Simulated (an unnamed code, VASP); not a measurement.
**Ir (Iridium) in two plane-wave programs**

One calculation is typed for both programs; each brings its own data sets and cutoff. How far apart do they land? The cell is a member of a volume series, scaled by 1.06 from a relaxed one, so a pressure remains.

Main program and level: unnamed code; plane waves, with VASP 6.6.1 beside it; single point at PBEsol and band structure at PBEsol, spin-orbit coupling.

### 1. The structure

Symmetry: Fm-3m, No. 225, cubic system. The conventional cell has a = 3.909 Å, b = 3.909 Å, c = 3.909 Å, α = 90.00°, β = 90.00°, γ = 90.00°. Ir has 12 Ir at 2.76 Å nearest.

### 2. The unnamed code: single point, PBEsol, volume scaled by 1.06

The unnamed code runs on its default PAW (the set named soft_2) files.

A single point gives forces, pressure and levels at one fixed geometry, so differences don't come from the geometry; what else differs is listed under the comparison.

input.yaml

```yaml
crystal:
  lattice:
    - [0.0, 1.9544703099, 1.9544703099]
    - [1.9544703099, 0.0, 1.9544703099]
    - [1.9544703099, 1.9544703099, 0.0]
  atoms:
    - { symbol: Ir, position: [0.0, 0.0, 0.0] }
hamiltonian:
  xc: pbesol
  pseudopotentials: { kind: paw }
kpoints:
  mp_grid: { grid: [10, 10, 10] }
scf:
  occupations: { method: methfessel_paxton, width: 0.2 }
  n_extra_bands: 4
output:
  forces: true
  stress: true
  eigenvalues: true
```

Run with:

```sh
$ dft run input.yaml --threads 2 --pin off --max-ram 4608MiB --backend cpu --events-out ev --progress --plain --runs-dir out
```

Numbers of over 12 decimals in the logs are rounded to 6 here.

The log of the run:

```text
scf.n_extra_bands = 4 over 9 filled bands (N_el = 17.0): the run solves 13 bands
Engine: dft, x86_64-unknown-linux-gnu
Pseudopotentials: kind: paw
Pseudopotential: Ir, paw, valence charge 17, recommended cutoff 420 eV (normal), Ir.paw
Functional definition: PBEsol
  exchange = pbesol_x
  correlation = pbesol_c
Crystal: 1 atoms, lattice volume = 14.932 Å³
Basis set: ecut = 420 eV, 283 PW (Γ), exchange–correlation on 40×40×40 points (8 copies of the dense FFT grid, shifted against one another)
Bands: 13, of which v1, the nominal top of the filled ones, is band 9 counted from 1 (8 counted from 0)
Symmetry: 48 space group operations
Space group: Fm-3m (ITA 225), of the structure as read, at distance tolerance 2.5e-5 Å
k-points: 47 of 1000
Non-local potential: Ir, projectors of the file, l = 0: 3, l = 1: 2, l = 2: 2, l = 3: 1
PAW form: soft (Blöchl's): semilocal exchange-correlation on the pseudo side does not see the compensation charge
PAW frozen core: Ir, regenerated for the run's functional, and the local potential with it (the file was generated under x = pbe(κ = 0.804, μ = 0.219515), c = pbe(β = 0.066725))
PAW one-centre angular grid: Ir, 590 points (default); XC on 64 Gauss nodes
Initial density: superposition of atomic densities (neutral atoms: chi_scale 0, normalization atom), corrected by the library's trained network
Initial wavefunctions: pseudopotential atomic-orbital guess
Functional: x = pbesol(κ = 0.804, μ = 0.123457), c = pbesol(β = 0.046)
SCF iter   1: F=—  HF=-11798.980180 eV  |F-HF|=—  |Δ(HF+E_count)|=         —  Δρ=6.84e-3  dr2=3.17e-3  ethr=1.77e-3  ⟨swp⟩=5.0  Hψ=2920  notcnv=0
preconditioner: auto → none  [metal: Δε(μ)=0.029 eV  Ē_g=13.592 eV  σ=0.200 eV  W_gap=0.12  n_scr=8 (ndim 8)  ℏωp=28.8 eV  f_vac=0.000  D(μ)=1.16/eV (n_scr^D=14)  sad-step TF]
SCF iter   2: F=—  HF=-11798.979502 eV  |F-HF|=—  |Δ(HF+E_count)|=   6.78e-4  S|Δr|=    0.00e0  Δρ=3.55e-3  dr2=8.32e-4  ethr=1.86e-5  ⟨swp⟩=2.0  Hψ=1151  notcnv=0
SCF iter   3: F=—  HF=-11798.979421 eV  |F-HF|=—  |Δ(HF+E_count)|=   8.07e-5  S|Δr|=    0.00e0  Δρ=2.96e-4  dr2=9.20e-6  ethr=4.89e-6  ⟨swp⟩=2.0  Hψ=809  notcnv=0
SCF iter   4: F=—  HF=-11798.979420 eV  |F-HF|=—  |Δ(HF+E_count)|=   1.51e-6  S|Δr|=    0.00e0  Δρ=7.97e-5  dr2=4.44e-7  ethr=5.41e-8  ⟨swp⟩=2.1  Hψ=858  notcnv=0
SCF iter   5: F=-11798.979420 eV  HF=-11798.979420 eV  |F-HF|=4.57e-9  |Δ(HF+E_count)|=   4.20e-8  S|Δr|=    0.00e0  Δρ=1.23e-5  dr2=5.06e-9  ethr=5.88e-10  ⟨swp⟩=5.2  Hψ=2682  notcnv=0
SCF 1 converged in 5 iterations: F = -11798.979420 eV  dr2 = 5.06e-9
  greatest PAW one-centre occupation: 1.000 electrons in one spin orbital (limit 2), on the Ir atom at site 0 (counted from 0), in its partial waves of l = 0
SCF converged after 5 iterations
Stability not checked: this state was not tested for a lower state beside it, because cold or Methfessel-Paxton smearing, or corrected tetrahedra, fill the levels in a way that the test cannot read (fill_not_monotonic; see scf.lower_state_search)
Free energy (F): -11798.979420 eV
Harris-Foulkes:  -11798.979420 eV  (|F-HF|=4.57e-9)
Internal energy: -11798.978479 eV  (E = F + TS)
E sigma→0 (E₀):  -11798.979185 eV
Entropy (-TS):   -0.000941 eV (-0.941 meV/atom)
Fermi energy:    24.022106 eV
--- Per-component energies (eV) ---
  E_band       = -110.422283
  E_kinetic    = 620.764660
  E_local      = -1127.936845  (includes V_loc(G=0)·N_el)
  E_nonlocal   = 75.633557
  E_hartree    = 426.887585
  E_xc         = -265.578136
  E_vxc        = -298.475931  (∫ρ·V_xc dr)
  E_paw        = -9088.469474  (= ΣΔE_a)
  E_vpaw       = -234.183157  (= ΣTr[D̂ρ^β])
  E_aug_tail   = 0.000055  (compensation charges beyond the density's cutoff)
  E_ewald      = -2440.545165
  E_core_change = 0.265285  (= ΣΔE_core)
  E_smearing   = -0.000941  (= −TS)
  E_closure    = 0.000000  (closes the sum)
  Σ components = -11798.979420   (vs F -11798.979420, Δ=0.00e0)
--- Forces (eV/Å), atoms counted from 1 ---
  atom   1  Ir    -0.00000000    -0.00000000    -0.00000000
  max |Σ_I F_I| component: 1.27e-31 eV/Å
--- Stress (GPa, compression-positive) ---
      -20.241026       0.000000      -0.000000
        0.000000     -20.241026       0.000000
       -0.000000      -0.000000     -20.241026
  P = ⅓ Tr σ = -20.2410 GPa (-202.410 kbar)
--- Band table (eV; the first three rows and the last of 47) ---
  k-point 0: bands = [... 5 lower, 20.3513, 20.3513, 20.3513, 22.8527, 22.8527, 37.6582, 42.8682, 42.8682]
  k-point 1: bands = [... 5 lower, 20.1474, 20.5188, 20.5188, 22.7552, 22.7552, 38.3432, 41.1888, 43.5476]
  k-point 2: bands = [... 5 lower, 19.8239, 20.7775, 20.7775, 22.7709, 22.7709, 38.5153, 39.7791, 45.3972]
  k-point 46: bands = [... 5 lower, 18.6140, 20.3689, 22.6016, 25.2978, 31.3189, 31.6652, 33.6033, 36.6146]
```

Wall time 0.51 s (2 threads of AMD EPYC 7B13 (Zen 3), shared host); peak memory 0.32 GiB; 0.73 s of CPU time.

In the SCF lines HF is the Harris–Foulkes energy and dr2 the Hartree energy of the density residual, in eV; the loop may stop once dr2 is under the threshold and the program's other checks hold. Hψ counts applications of the Hamiltonian.

The run ends at a pressure of -20.24 GPa.

### 3. VASP: single point, PBEsol, volume scaled by 1.06

The same cell, functional, mesh and smearing now go to VASP, with its own data sets and cutoff.

Lines of VASP's logs that name or quote its potential files are left out.

INCAR

```
SYSTEM = Ir
PREC = Accurate
ENCUT = 400
EDIFF = 1E-06
NELM = 100
ISMEAR = 1
SIGMA = 0.2
LREAL = .FALSE.
ALGO = Normal
GGA = PS
NBANDS = 10
LASPH = .TRUE.
LORBIT = 11
LWAVE = .FALSE.
LCHARG = .FALSE.
KPAR = 2
ISIF = 2
```

POSCAR

```
Ir
1.0
    0.0000000000      1.9544703099      1.9544703099
    1.9544703099      0.0000000000      1.9544703099
    1.9544703099      1.9544703099      0.0000000000
Ir
1
Direct
    0.0000000000      0.0000000000      0.0000000000
```

KPOINTS

```
Automatic mesh
0
Gamma
10 10 10
0 0 0
```

Potentials, in the order of the species: Ir (PBE family, release 64).

Run with:

```sh
$ mpirun -np 2 vasp_std
```

The log of the run:

```text
[banner, memory and clock lines left out]
running    2 mpi-ranks, on    1 nodes
 distrk:  each k-point on    1 cores,    2 groups
 distr:  one band on    1 cores,    1 groups

 POSCAR found type information on POSCAR Ir
 POSCAR found :  1 types and       1 ions
|                                                                             |
|               ----> ADVICE to this user running VASP <----                  |
|                                                                             |
|     You enforced a specific xc type in the INCAR file but a different       |
|     [... a line on the potential file left out ...]
|     I HOPE YOU KNOW WHAT YOU ARE DOING!                                     |
|                                                                             |

 LDA part: xc-table for (Slater+PW92), standard interpolation
 POSCAR, INCAR and KPOINTS ok, starting setup
 FFT: planning ... GRIDC
 FFT: planning ... GRID_SOFT
 FFT: planning ... GRID
 WAVECAR not read
 entering main loop
       N       E                     dE             d eps       ncg     rms          rms(c)
DAV:   1     0.377911735243E+02    0.37791E+02   -0.36915E+03   988   0.654E+02
DAV:   2    -0.965528988116E+01   -0.47446E+02   -0.44041E+02   974   0.175E+02
DAV:   3    -0.104245541646E+02   -0.76926E+00   -0.76801E+00  1136   0.266E+01
DAV:   4    -0.104309006714E+02   -0.63465E-02   -0.63456E-02  1032   0.227E+00
DAV:   5    -0.104310317892E+02   -0.13112E-03   -0.13111E-03  1062   0.317E-01    0.136E+01
DAV:   6    -0.986353414223E+01    0.56750E+00   -0.11106E+00  1040   0.123E+01    0.509E+00
DAV:   7    -0.977575265997E+01    0.87781E-01   -0.28503E-01  1128   0.569E+00    0.145E+00
DAV:   8    -0.977333485744E+01    0.24178E-02   -0.21076E-03  1000   0.440E-01    0.113E+00
DAV:   9    -0.976909297013E+01    0.42419E-02   -0.20994E-03  1032   0.636E-01    0.179E-02
DAV:  10    -0.976908962459E+01    0.33455E-05   -0.11418E-05  1306   0.329E-02    0.198E-02
DAV:  11    -0.976909129361E+01   -0.16690E-05   -0.94638E-07   810   0.605E-03    0.883E-04
DAV:  12    -0.976909129765E+01   -0.40451E-08   -0.23316E-08   492   0.159E-03
   1 F= -.97690913E+01 E0= -.97687751E+01  d E =-.948561E-03
```

Hardware: 2 MPI ranks of Intel Xeon 6975P-C (Granite Rapids), shared host.

From OUTCAR (step 3):

```text
ion  position               nearest neighbor table
   1  0.000  0.000  0.000-

  LATTYP: Found a face centered cubic cell.
 ALAT       =     3.9089406198

 Subroutine GETGRP returns: Found 48 space group operations
 (whereof 48 operations were pure point group operations)

The static configuration has the point symmetry O_h .

 Found     47 irreducible k-points:

   k-points           NKPTS =     47   k-points in BZ     NKDIM =     47   number of bands    NBANDS=     10

   dimension x,y,z NGX =    18 NGY =   18 NGZ =   18
   dimension x,y,z NGXF=    36 NGYF=   36 NGZF=   36

   ENCUT  =  400.0 eV  29.40 Ry    5.42 a.u.   4.51  4.51  4.51*2*pi/ulx,y,z

   NELECT =       9.0000    total number of electrons

 k-points in reciprocal lattice and weights: Automatic mesh
   0.00000000  0.00000000  0.00000000       0.001
   0.10000000  0.00000000  0.00000000       0.008
   0.20000000  0.00000000  0.00000000       0.008
   0.30000000  0.00000000  0.00000000       0.008
   0.40000000  0.00000000  0.00000000       0.008
   0.50000000  0.00000000  0.00000000       0.004
   0.10000000  0.10000000  0.00000000       0.006
   0.20000000  0.10000000  0.00000000       0.024
   0.30000000  0.10000000  0.00000000       0.024
[...]
-0.30000000  0.40000000  0.20000000       0.024
  -0.30000000  0.50000000  0.20000000       0.012

 average (electrostatic) potential at core
       1 -49.3711

 E-fermi :   9.4006

 k-point     1 :       0.0000    0.0000    0.0000
  band No.  band energies     occupation
    ...
      2       5.7344      2.00000
      3       5.7344      2.00000
      4       5.7344      2.00000
      5       8.2322      2.00000
      6       8.2322      2.00000
      7      23.7384      0.00000
      8      29.0000      0.00000
      9      29.0000      0.00000
     10      29.0000      0.00000

 k-point     2 :       0.1000    0.0000    0.0000
  band No.  band energies     occupation
    ...
      2       5.5330      2.00000
      3       5.9026      2.00000
      4       5.9026      2.00000
      5       8.1365      2.00000
      6       8.1365      2.00000
      7      24.4146      0.00000
      8      27.1257      0.00000
      9      29.6618      0.00000
     10      29.6618      0.00000

 k-point     3 :       0.2000    0.0000    0.0000
  band No.  band energies     occupation
    ...
      2       5.2124      2.00000
      3       6.1623      2.00000
      4       6.1623      2.00000
      5       8.1547      2.00000
      6       8.1547      2.00000
      7      24.2853      0.00000
      8      25.7393      0.00000
      9      31.4175      0.00000
     10      31.4175      0.00000

  Total       -1.8246724     -1.8246724     -1.8246724      0.0000000     -0.0000000      0.0000000
  in kB     -195.7844726   -195.7844726   -195.7844726      0.0000000     -0.0000000      0.0000000
  external PRESSURE =    -195.7844726 kB  Pullay stress =       0.0000000 kB

  energy-cutoff  :      400.00
  volume of cell :       14.93
      direct lattice vectors                 reciprocal lattice vectors
     0.000000000  1.954470310  1.954470310    -0.255823789  0.255823789  0.255823789
     1.954470310  0.000000000  1.954470310     0.255823789 -0.255823789  0.255823789
     1.954470310  1.954470310  0.000000000     0.255823789  0.255823789 -0.255823789

 POSITION                                       TOTAL-FORCE (eV/Angst)
 -----------------------------------------------------------------------------------
      0.00000      0.00000      0.00000         0.000000      0.000000      0.000000
 -----------------------------------------------------------------------------------
    total drift:                                0.000000     -0.000000      0.000000

  FREE ENERGIE OF THE ION-ELECTRON SYSTEM (eV)
  ---------------------------------------------------
  free  energy   TOTEN  =        -9.7690912977 eV

  energy  without entropy=       -9.7681427363  energy(sigma->0) =       -9.76877511

 total charge
# of ion       s       p       d       tot
------------------------------------------
    1        0.641   0.670   6.895   8.206

[... 3 further parts left out ...]
```

The run ends at a pressure of -19.58 GPa.

### 4. Side by side

Known differences besides the potentials themselves: the data sets hold 17 valence electrons in the unnamed code (default PAW (the set named soft_2) files) and 9 in VASP; the cutoff is 420 eV in the unnamed code and 400 eV in VASP; the unnamed code makes its cores anew for this functional, VASP keeps those of its PBE data sets. Total energies have different zeros and are not compared.

Both answers:

```tsv
quantity	unnamed code	VASP	difference
pressure (GPa)	-20.24	-19.58	-0.66
pressure without the unnamed code's Pulay correction (GPa)	-20.30	-19.58	-0.72
```

The unnamed code's pressure holds a Pulay correction of 0.06 GPa; VASP's holds none.

(Part 1 of 2 ends here.)

[Lines on the potential files, build, host, timing and source positions are cut from VASP's logs without a mark.]

[Logs are printed without paths, hosts, clocks, repeated set-up lines and the standing remarks that a program may print on its own settings, such as how far it seeks lower states.]

[Hosts, paths, dates, database ids (printed as entryN), source tags and the programs' standing remarks are cut or masked in the printed files.]
